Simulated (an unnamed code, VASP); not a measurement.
# NaFeAs: VASP beside the unnamed code

One calculation is typed for both programs; each brings its own data sets. How far apart do they land? The cell is taken from a series of runs on this material, whose earlier steps may have relaxed, scaled, displaced or heated it; both programs get it as it stands.

Program: the unnamed code. Level of theory: plane waves, with VASP 6.6.1 beside it; PBEsol. Results are calculated unless marked as measured.

## 1. Set-up

Symmetry: P4/nmm, No. 129, tetragonal system. The conventional cell has a = 3.861 Å, b = 3.861 Å, c = 6.860 Å, α = 90.00°, β = 90.00°, γ = 90.00°. Nearest to Na lie 5 As at 2.95 to 3.21 Å and 4 Fe at 3.07 Å. Nearest to Fe lie 4 As at 2.31 Å and 4 Fe at 2.73 Å and 4 Na at 3.07 Å. Nearest to As lie 4 Fe at 2.31 Å and 5 Na at 2.95 to 3.21 Å. Farther neighbours are not listed.

## 2. VASP: relaxation of cell and atoms, PBEsol, pair 1

The relaxed volume is the usual yardstick between codes: in a stiff, nearly cubic crystal its relative difference is about their pressure difference at one cell divided by the bulk modulus.

Lines of VASP's logs that name or quote its potential files are left out.

Contents of INCAR:

```
SYSTEM = NaFeAs
PREC = Accurate
ENCUT = 600
EDIFF = 1E-07
NELM = 120
ISMEAR = 1
SIGMA = 0.2
LREAL = .FALSE.
ALGO = Normal
GGA = PS
NBANDS = 26
LASPH = .TRUE.
LORBIT = 11
LWAVE = .FALSE.
LCHARG = .FALSE.
ISIF = 3
IBRION = 2
NSW = 80
EDIFFG = -0.005
GGA_COMPAT = .FALSE.
NELMIN = 4
KPAR = 2
```

Contents of POSCAR:

```
NaFeAs
1.0
    3.8608420000      0.0000000000      0.0000000000
    0.0000000000      3.8608420000      0.0000000000
    0.0000000000      0.0000000000      6.8604390000
Na Fe As
2 2 2
Direct
    0.0000000000      0.5000000000      0.3476502014
    0.5000000000      0.0000000000      0.6523496528
    0.0000000000      0.0000000000      0.0000000000
    0.5000000000      0.5000000000      0.0000000000
    0.5000000000      0.0000000000      0.1847292863
    0.0000000000      0.5000000000      0.8152705680
```

Contents of KPOINTS:

```
Automatic mesh
0
Gamma
12 12 6
0 0 0
```

Potentials, in the order of the species: Na_pv, Fe and As (PBE family, release 64).

On the command line:

```bash
$ mpirun -np 2 vasp_std
```

Numbers of over 12 decimals in the logs are rounded to 6 here.

The program printed:

```text
[banner, memory and clock lines left out]
running    2 mpi-ranks, on    1 nodes
 distrk:  each k-point on    1 cores,    2 groups
 distr:  one band on    1 cores,    1 groups

 POSCAR found type information on POSCAR NaFeAs
 POSCAR found :  3 types and       6 ions
|                                                                             |
|               ----> ADVICE to this user running VASP <----                  |
|                                                                             |
|     You enforced a specific xc type in the INCAR file but a different       |
|     [... a line on the potential file left out ...]
|     I HOPE YOU KNOW WHAT YOU ARE DOING!                                     |
|                                                                             |

 LDA part: xc-table for (Slater+PW92), standard interpolation
 POSCAR, INCAR and KPOINTS ok, starting setup
 FFT: planning ... GRIDC
 FFT: planning ... GRID_SOFT
 FFT: planning ... GRID
 WAVECAR not read
 entering main loop
       N       E                     dE             d eps       ncg     rms          rms(c)
DAV:   1     0.382737290138E+03    0.38274E+03   -0.20284E+04  5824   0.190E+03
DAV:   2    -0.107684668507E+01   -0.38381E+03   -0.37498E+03  5824   0.462E+02
DAV:   3    -0.346460792552E+02   -0.33569E+02   -0.32755E+02  7116   0.155E+02
DAV:   4    -0.358724585717E+02   -0.12264E+01   -0.12175E+01  7004   0.288E+01
DAV:   5    -0.359051661316E+02   -0.32708E-01   -0.32668E-01  7040   0.448E+00    0.173E+01
DAV:   6    -0.392940190093E+02   -0.33889E+01   -0.57954E+01  8688   0.847E+01    0.221E+01
DAV:   7    -0.328419160992E+02    0.64521E+01   -0.37153E+01  8044   0.707E+01    0.446E+00
DAV:   8    -0.327575199208E+02    0.84396E-01   -0.20909E+00  6524   0.876E+00    0.202E+00
DAV:   9    -0.326909872502E+02    0.66533E-01   -0.28271E-01  8324   0.526E+00    0.520E-01
DAV:  10    -0.326877916780E+02    0.31956E-02   -0.27768E-02  7102   0.117E+00    0.183E-01
DAV:  11    -0.326875349367E+02    0.25674E-03   -0.20322E-03  7610   0.513E-01    0.110E-01
DAV:  12    -0.326874423010E+02    0.92636E-04   -0.32610E-04  7288   0.137E-01    0.429E-02
DAV:  13    -0.326874247619E+02    0.17539E-04   -0.95560E-05  8432   0.807E-02    0.236E-02
DAV:  14    -0.326874233293E+02    0.14325E-05   -0.44976E-06  6258   0.181E-02    0.260E-03
DAV:  15    -0.326874232424E+02    0.86948E-07   -0.12713E-06  6950   0.600E-03    0.154E-03
DAV:  16    -0.326874232916E+02   -0.49220E-07   -0.11176E-07  3644   0.321E-03
   1 F= -.32687423E+02 E0= -.32689932E+02  d E =-.326874E+02
[...]
2 F= -.32687679E+02 E0= -.32690278E+02  d E =-.255842E-03
[...]
3 F= -.32687929E+02 E0= -.32690491E+02  d E =-.506073E-03
[...]
4 F= -.32687929E+02 E0= -.32690491E+02  d E =-.505898E-03
[...]
5 F= -.32687973E+02 E0= -.32690549E+02  d E =-.435665E-04
 trial-energy change:   -0.000044  1 .order   -0.000043   -0.000051   -0.000035
 step:   2.1976(harm=  2.8092)  dis= 0.00099  next Energy=   -32.687998 (dE=-0.691E-04)
 bond charge predicted
       N       E                     dE             d eps       ncg     rms          rms(c)
DAV:   1    -0.326881064632E+02   -0.13369E-03   -0.50260E-03  6116   0.556E-01    0.729E-02
DAV:   2    -0.326880443788E+02    0.62084E-04   -0.28999E-04  8112   0.192E-01    0.535E-02
DAV:   3    -0.326880396536E+02    0.47252E-05   -0.34779E-04  8552   0.221E-01    0.472E-02
DAV:   4    -0.326880065623E+02    0.33091E-04   -0.10274E-04  8076   0.114E-01    0.945E-03
DAV:   5    -0.326880054986E+02    0.10637E-05   -0.47617E-06  6178   0.164E-02    0.241E-03
DAV:   6    -0.326880054487E+02    0.49904E-07   -0.40180E-07  6088   0.602E-03
   6 F= -.32688005E+02 E0= -.32690602E+02  d E =-.762594E-04
 curvature:  -1.32 expect dE=-0.872E-05 dE for cont linesearch -0.336E-05
 trial: gam=-0.13052 g(F)=  0.807E-06 g(S)=  0.583E-05 ort = 0.122E-04 (trialstep = 0.117E+01)
 search vector abs. value=  0.443E-05
 reached required accuracy - stopping structural energy minimisation
```

OUTCAR, selected parts (step 2):

```text
ion  position               nearest neighbor table
   1  0.000  0.500  0.348-
   2  0.500  0.000  0.652-
   3  0.000  0.000  0.000-   5 2.31   5 2.31   6 2.31   6 2.31   4 2.73   4 2.73   4 2.73   4 2.73

  LATTYP: Found a simple tetragonal cell.
 ALAT       =     3.8608420000
 C/A-ratio  =     1.7769281934

 Subroutine GETGRP returns: Found 16 space group operations
 (whereof  8 operations were pure point group operations)

The static configuration has the point symmetry D_2d.
 The point group associated with its full space group is D_4h.

 Found    112 irreducible k-points:

   k-points           NKPTS =    112   k-points in BZ     NKDIM =    112   number of bands    NBANDS=     26

   dimension x,y,z NGX =    32 NGY =   32 NGZ =   56
   dimension x,y,z NGXF=    64 NGYF=   64 NGZF=  112

   ENCUT  =  600.0 eV  44.10 Ry    6.64 a.u.   7.71  7.71 13.70*2*pi/ulx,y,z

   NELECT =      40.0000    total number of electrons

 k-points in reciprocal lattice and weights: Automatic mesh
   0.00000000  0.00000000  0.00000000       0.001
   0.08333333  0.00000000  0.00000000       0.005
   0.16666667  0.00000000  0.00000000       0.005
   0.25000000  0.00000000  0.00000000       0.005
   0.33333333  0.00000000  0.00000000       0.005
   0.41666667  0.00000000  0.00000000       0.005
   0.50000000  0.00000000  0.00000000       0.002
   0.08333333  0.08333333  0.00000000       0.005
   0.16666667  0.08333333  0.00000000       0.009
[...]
0.50000000  0.41666667  0.50000000       0.005
   0.50000000  0.50000000  0.50000000       0.001

 average (electrostatic) potential at core
       1 -45.5393       2 -45.5393       3 -44.3357       4 -44.3357       5 -49.8933
       6 -49.8933

 E-fermi :   4.2671

 k-point     1 :       0.0000    0.0000    0.0000
  band No.  band energies     occupation
    ...
     14       1.8051      2.00000
     15       1.9045      2.00000
     16       3.5558      2.00001
     17       3.6309      2.00007
     18       4.3204      0.56629
     19       4.4870     -0.06519
     20       4.4870     -0.06519
     21       5.0272     -0.00000
     22       6.0224     -0.00000
     23       6.0715     -0.00000
    ...

 k-point     2 :       0.0833    0.0000    0.0000
  band No.  band energies     occupation
    ...
     14       1.7841      2.00000
     15       1.9438      2.00000
     16       3.5752      2.00001
     17       3.6352      2.00007
     18       4.2768      0.91817
     19       4.3349      0.46114
     20       4.4052      0.08718
     21       5.1086     -0.00000
     22       5.9399     -0.00000
     23       6.0583     -0.00000
    ...

 k-point     3 :       0.1667    0.0000    0.0000
  band No.  band energies     occupation
    ...
     16       3.6012      2.00003
     17       3.6258      2.00006
     18       4.0877      2.02180
     19       4.1485      1.83364
     20       4.2179      1.40285
     21       5.2952     -0.00000
     22       5.5916     -0.00000
     23       6.0268     -0.00000
     24       7.3015     -0.00000
     25       7.3489     -0.00000
    ...

  Total       -0.0023808     -0.0023808     -0.0267045      0.0000000      0.0000000      0.0000000
  in kB       -0.0371639     -0.0371639     -0.4168531      0.0000000      0.0000000      0.0000000
  external PRESSURE =      -0.1637270 kB  Pullay stress =       0.0000000 kB

  energy-cutoff  :      600.00
  volume of cell :      102.64
      direct lattice vectors                 reciprocal lattice vectors
     3.868692082 -0.000000000 -0.000000000     0.258485291  0.000000000  0.000000000
    -0.000000000  3.868692082  0.000000000    -0.000000000  0.258485291 -0.000000000
    -0.000000000  0.000000000  6.857781868     0.000000000 -0.000000000  0.145819745

 POSITION                                       TOTAL-FORCE (eV/Angst)
 -----------------------------------------------------------------------------------
      3.86869      1.93435      2.38379         0.000000     -0.000000     -0.002834
      1.93435      0.00000      4.47399        -0.000000      0.000000      0.002834
     -0.00000      3.86869      6.85778        -0.000000      0.000000      0.000000
      1.93435      1.93435      6.85778         0.000000     -0.000000      0.000000
      1.93435      0.00000      1.26705        -0.000000      0.000000      0.000575
     -0.00000      1.93435      5.59073         0.000000     -0.000000     -0.000575
 -----------------------------------------------------------------------------------
    total drift:                                0.000000      0.000000      0.000376

  FREE ENERGIE OF THE ION-ELECTRON SYSTEM (eV)
  ---------------------------------------------------
  free  energy   TOTEN  =       -32.6880054487 eV

  energy  without entropy=      -32.6957950552  energy(sigma->0) =      -32.69060198

 reached required accuracy - stopping structural energy minimisation

 total charge
# of ion       s       p       d       tot
------------------------------------------
    1        0.073   5.999   0.000   6.073
    2        0.073   5.999   0.000   6.073
    3        0.423   0.509   6.521   7.453
    4        0.423   0.509   6.521   7.453
    5        1.203   1.612   0.082   2.896
    6        1.203   1.612   0.082   2.896
--------------------------------------------------
tot          3.398  16.241  13.205  32.844

[... 3 further parts left out ...]
```

CONTCAR:

```
NaFeAs
   1.00000000000000
     3.8686920819641335   -0.0000000000000000   -0.0000000000000000
    -0.0000000000000000    3.8686920819641335    0.0000000000000000
    -0.0000000000000000    0.0000000000000000    6.8577818682437615
  Na              Fe              As
     2     2     2
Direct
     1.0000000000000000    0.5000000000000000    0.3476042407885766
     0.5000000000000000    0.0000000000000000    0.6523956134114220
     0.0000000000000000    1.0000000000000000    1.0000000000000000
     0.5000000000000000    0.5000000000000000    1.0000000000000000
     0.5000000000000000    0.0000000000000000    0.1847608296352803
     0.0000000000000000    0.5000000000000000    0.8152390246647202
```

This run has no spin polarisation, so a moment on Fe, if there is one, isn't seen. The run keeps the 16 symmetry operations of its start, so it cannot find a distortion of lower symmetry.

## 3. The unnamed code: relaxation of cell and atoms, PBEsol, pair 1

The unnamed code runs on its PAW soft_1 files.

The same cell, functional, mesh and smearing now go to the unnamed code, which takes its cutoff from its data sets.

Contents of input.yaml:

```yaml
crystal:
  lattice:
    - [3.860841801, 0.0, 0.0]
    - [0.0, 3.860841801, 0.0]
    - [0.0, 0.0, 6.8604385354]
  atoms:
    - { symbol: Na, position: [0.0, 0.5, 0.3476502441] }
    - { symbol: Na, position: [0.5, 0.0, 0.6523497559] }
    - { symbol: Fe, position: [0.0, 0.0, 0.0] }
    - { symbol: Fe, position: [0.5, 0.5, 0.0] }
    - { symbol: As, position: [0.5, 0.0, 0.1847293171] }
    - { symbol: As, position: [0.0, 0.5, 0.8152706829] }
kpoints:
  mp_grid: { grid: [12, 12, 6] }
hamiltonian:
  xc: pbesol
  pseudopotentials: { kind: paw, paw: { folder: soft_1 }, xc_functional: pbe }
scf:
  occupations: { method: methfessel_paxton, width: 0.2 }
output:
  forces: true
  stress: true
  eigenvalues: true
relax:
  adjacent_minimum: "off"
  f_tol: 0.001
  max_steps: 60
  cell: { stress_tol: 0.01 }
```

On the command line:

```bash
$ dft run input.yaml --threads 4 --pin off --max-ram 8192MiB --backend cpu --events-out ev --progress --plain --runs-dir out
```

The program printed:

```text
Engine: dft, x86_64-unknown-linux-gnu
Pseudopotentials: kind: paw
Pseudopotential: Na, paw, valence charge 9, recommended cutoff 420 eV (normal), soft_1/Na.paw
Pseudopotential: Fe, paw, valence charge 16, recommended cutoff 420 eV (normal), soft_1/Fe.paw
Pseudopotential: As, paw, valence charge 15, recommended cutoff 420 eV (normal), soft_1/As.paw
Functional definition: PBEsol
  exchange = pbesol_x
  correlation = pbesol_c
Crystal: 6 atoms, lattice volume = 102.262 Å³
Basis set: ecut = 420 eV, 2015 PW (Γ), exchange–correlation on 54×54×96 points (8 copies of the dense FFT grid, shifted against one another)
Bands: 48, of which v1, the nominal top of the filled ones, is band 40 counted from 1 (39 counted from 0)
Symmetry: 16 space group operations
Space group: P4/nmm (ITA 129), of the structure as read, at distance tolerance 4.7e-5 Å
k-points: 112 of 864
Non-local potential: Na, projectors of the file, l = 0: 3, l = 1: 2, l = 2: 1
Non-local potential: Fe, projectors of the file, l = 0: 3, l = 1: 2, l = 2: 3, l = 3: 1
Non-local potential: As, projectors of the file, l = 0: 2, l = 1: 2, l = 2: 3, l = 3: 1
PAW form: soft (Blöchl's): semilocal exchange-correlation on the pseudo side does not see the compensation charge
PAW frozen core: Na, regenerated for the run's functional, and the local potential with it (the file was generated under x = pbe(κ = 0.804, μ = 0.219515), c = pbe(β = 0.066725))
PAW frozen core: Fe, regenerated for the run's functional, and the local potential with it (the file was generated under x = pbe(κ = 0.804, μ = 0.219515), c = pbe(β = 0.066725))
PAW frozen core: As, regenerated for the run's functional, and the local potential with it (the file was generated under x = pbe(κ = 0.804, μ = 0.219515), c = pbe(β = 0.066725))
PAW one-centre angular grid: Na, 110 points (default); XC on 64 Gauss nodes
PAW one-centre angular grid: Fe, 590 points (default); XC on 64 Gauss nodes
PAW one-centre angular grid: As, 590 points (default); XC on 64 Gauss nodes
Initial density: superposition of atomic densities (chi_scale 0.1, normalization cell, long waves kept (reshape's long-wave potential 0.15 eV rms))
Initial wavefunctions: pseudopotential atomic-orbital guess
Functional: x = pbesol(κ = 0.804, μ = 0.123457), c = pbesol(β = 0.046)
SCF iter   1: F=—  HF=-21479.561087 eV  |F-HF|=—  |Δ(HF+E_count)|=         —  Δρ=1.04e-1  dr2=1.61e1  ethr=3.10e-3  ⟨swp⟩=5.6  Hψ=17476  notcnv=0
preconditioner: auto → LDOS  [metal: Δε(μ)=0.017 eV  Ē_g=6.717 eV  σ=0.200 eV  W_gap=0.07  n_scr=36 (ndim 8)  ℏωp=19.4 eV  f_vac=0.034  D(μ)=1.45/eV (n_scr^D=2)  β→1.0]
SCF iter   2: F=—  HF=-21483.085588 eV  |F-HF|=—  |Δ(HF+E_count)|=    3.52e0  S|Δr|=    0.00e0  Δρ=2.24e-1  dr2=6.30e1  ethr=3.10e-3  ⟨swp⟩=4.0  Hψ=12943  notcnv=0  defer=197  recentre
[...]
basis re-selected at this cell: Δ(F+E_penalty+E_count) = +2.207e-6 eV, ΔP = -0.000 GPa vs the last step (what re-selecting the basis moved, of the pressure what is left beyond the Pulay correction that the steps carried, after the strain that the cell walked since its last selection, with what the two solves' SCF thresholds leave and, on support functions, any second-order correction that the steps lacked; it is no m [...]
SCF converged after 9 iterations
Stability not checked: this state was not tested for a lower state beside it, because cold or Methfessel-Paxton smearing, or corrected tetrahedra, fill the levels in a way that the test cannot read (fill_not_monotonic; see scf.lower_state_search)
Free energy (F): -21477.319827 eV
Harris-Foulkes:  -21477.319827 eV  (|F-HF|=1.46e-11)
Internal energy: -21477.327136 eV  (E = F + TS)
E sigma→0 (E₀):  -21477.321654 eV
Entropy (-TS):   0.007310 eV (1.218 meV/atom)
Fermi energy:    10.071118 eV
--- Per-component energies (eV) ---
  E_band       = -1473.978248
  E_kinetic    = 1097.454112
  E_local      = -14973.175246  (includes V_loc(G=0)·N_el)
  E_nonlocal   = 360.068388
  E_hartree    = 6824.775811
  E_xc         = -436.610715
  E_vxc        = -530.622628  (∫ρ·V_xc dr)
  E_paw        = -7214.185920  (= ΣΔE_a)
  E_vpaw       = -1077.252570  (= ΣTr[D̂ρ^β])
  E_aug_tail   = -0.001901  (compensation charges beyond the density's cutoff)
  E_ewald      = -7138.052318
  E_core_change = 2.400652  (= ΣΔE_core)
  E_smearing   = 0.007310  (= −TS)
  E_closure    = -0.000000  (closes the sum)
  Σ components = -21477.319827   (vs F -21477.319827, Δ=0.00e0)
--- Forces (eV/Å), atoms counted from 1 ---
  atom   1  Na    -0.00000000     0.00000000     0.00005125
  atom   2  Na     0.00000000     0.00000000    -0.00005125
  atom   3  Fe     0.00000000     0.00000000    -0.00000000
  atom   4  Fe    -0.00000000     0.00000000     0.00000000
  atom   5  As     0.00000000     0.00000000     0.00010830
  atom   6  As    -0.00000000     0.00000000    -0.00010830
  max |Σ_I F_I| component: 1.08e-19 eV/Å
--- Stress (GPa, compression-positive) ---
        0.001208       0.000000       0.000000
        0.000000       0.001208      -0.000000
        0.000000      -0.000000      -0.003263
  P = ⅓ Tr σ = -0.0003 GPa (-0.003 kbar)
--- Band table (eV; the first three rows and the last of 112) ---
  k-point 0: bands = [... 36 lower, 9.4211, 10.1347, 10.2888, 10.2888, 10.8524, 11.7992, 11.8577, 13.1958, ... 4 higher]
  k-point 1: bands = [... 36 lower, 9.4287, 10.1346, 10.2930, 10.2930, 10.8524, 11.0082, 12.7419, 13.1216, ... 4 higher]
  k-point 2: bands = [... 36 lower, 9.5139, 10.1344, 10.3018, 10.3018, 10.3689, 10.8524, 12.9872, 12.9872, ... 4 higher]
  k-point 111: bands = [... 36 lower, 8.5523, 8.5523, 9.4904, 9.4904, 9.8771, 9.8771, 11.1920, 11.1920, ... 4 higher]
--- Relaxed structure (3 steps of the walk, 3 accepted, 1 SCFs on fresh bases) ---
  F+E_penalty+E_count = -21477.31982651 eV   max|allowed force component| = 1.083e-4 eV/Å   (the final SCF, on the basis selected at the relaxed cell)
  cell:  # Å, volume = 102.2573 Å³
    - [3.861341, 0, 0.0]
    - [0, 3.861341, 0.0]
    - [0.0, 0.0, 6.858322]
  atoms:
    - { symbol: Na, position: [0, 0.500000, 0.347578] }
    - { symbol: Na, position: [0.500000, 0, 0.652422] }
    - { symbol: Fe, position: [0, 0, 0] }
    - { symbol: Fe, position: [0.500000, 0.500000, 0] }
    - { symbol: As, position: [0.500000, 0, 0.184695] }
    - { symbol: As, position: [0, 0.500000, 0.815305] }
```

Wall time 88 s (4 threads of Intel Xeon at 2.50GHz (Skylake/Cascade Lake), shared host); peak memory 0.76 GiB.

## 4. Comparison

Known differences besides the potentials themselves: the data sets hold 80 valence electrons in the unnamed code (on its PAW soft_1 files) and 40 in VASP; the cutoff is 420 eV in the unnamed code and 600 eV in VASP; the unnamed code makes its cores anew for this functional, VASP keeps those of its PBE data sets; the unnamed code adds a Pulay correction to the stress that steers its cell, VASP none. Total energies have different zeros and are not compared.

The two programs side by side:

```
                                         quantity  unnamed   VASP  difference
                                      volume (Å³)  102.26  102.64     -0.37 %
edge a after relaxation, in the typed setting (Å)   3.861   3.869     -0.19 %
edge c after relaxation, in the typed setting (Å)   6.858   6.858     +0.01 %
```

(Part 1 of 2 ends here.)

[Lines on the potential files, build, host, timing and source positions are cut from VASP's logs without a mark.]

[Logs are printed without paths, hosts, clocks, repeated set-up lines and the standing remarks that a program may print on its own settings, such as how far it seeks lower states.]

[Hosts, paths, dates, database ids (printed as entryN), source tags and the programs' standing remarks are cut or masked in the printed files.]

[VASP runs that did not converge can be left out without a line of their own.]
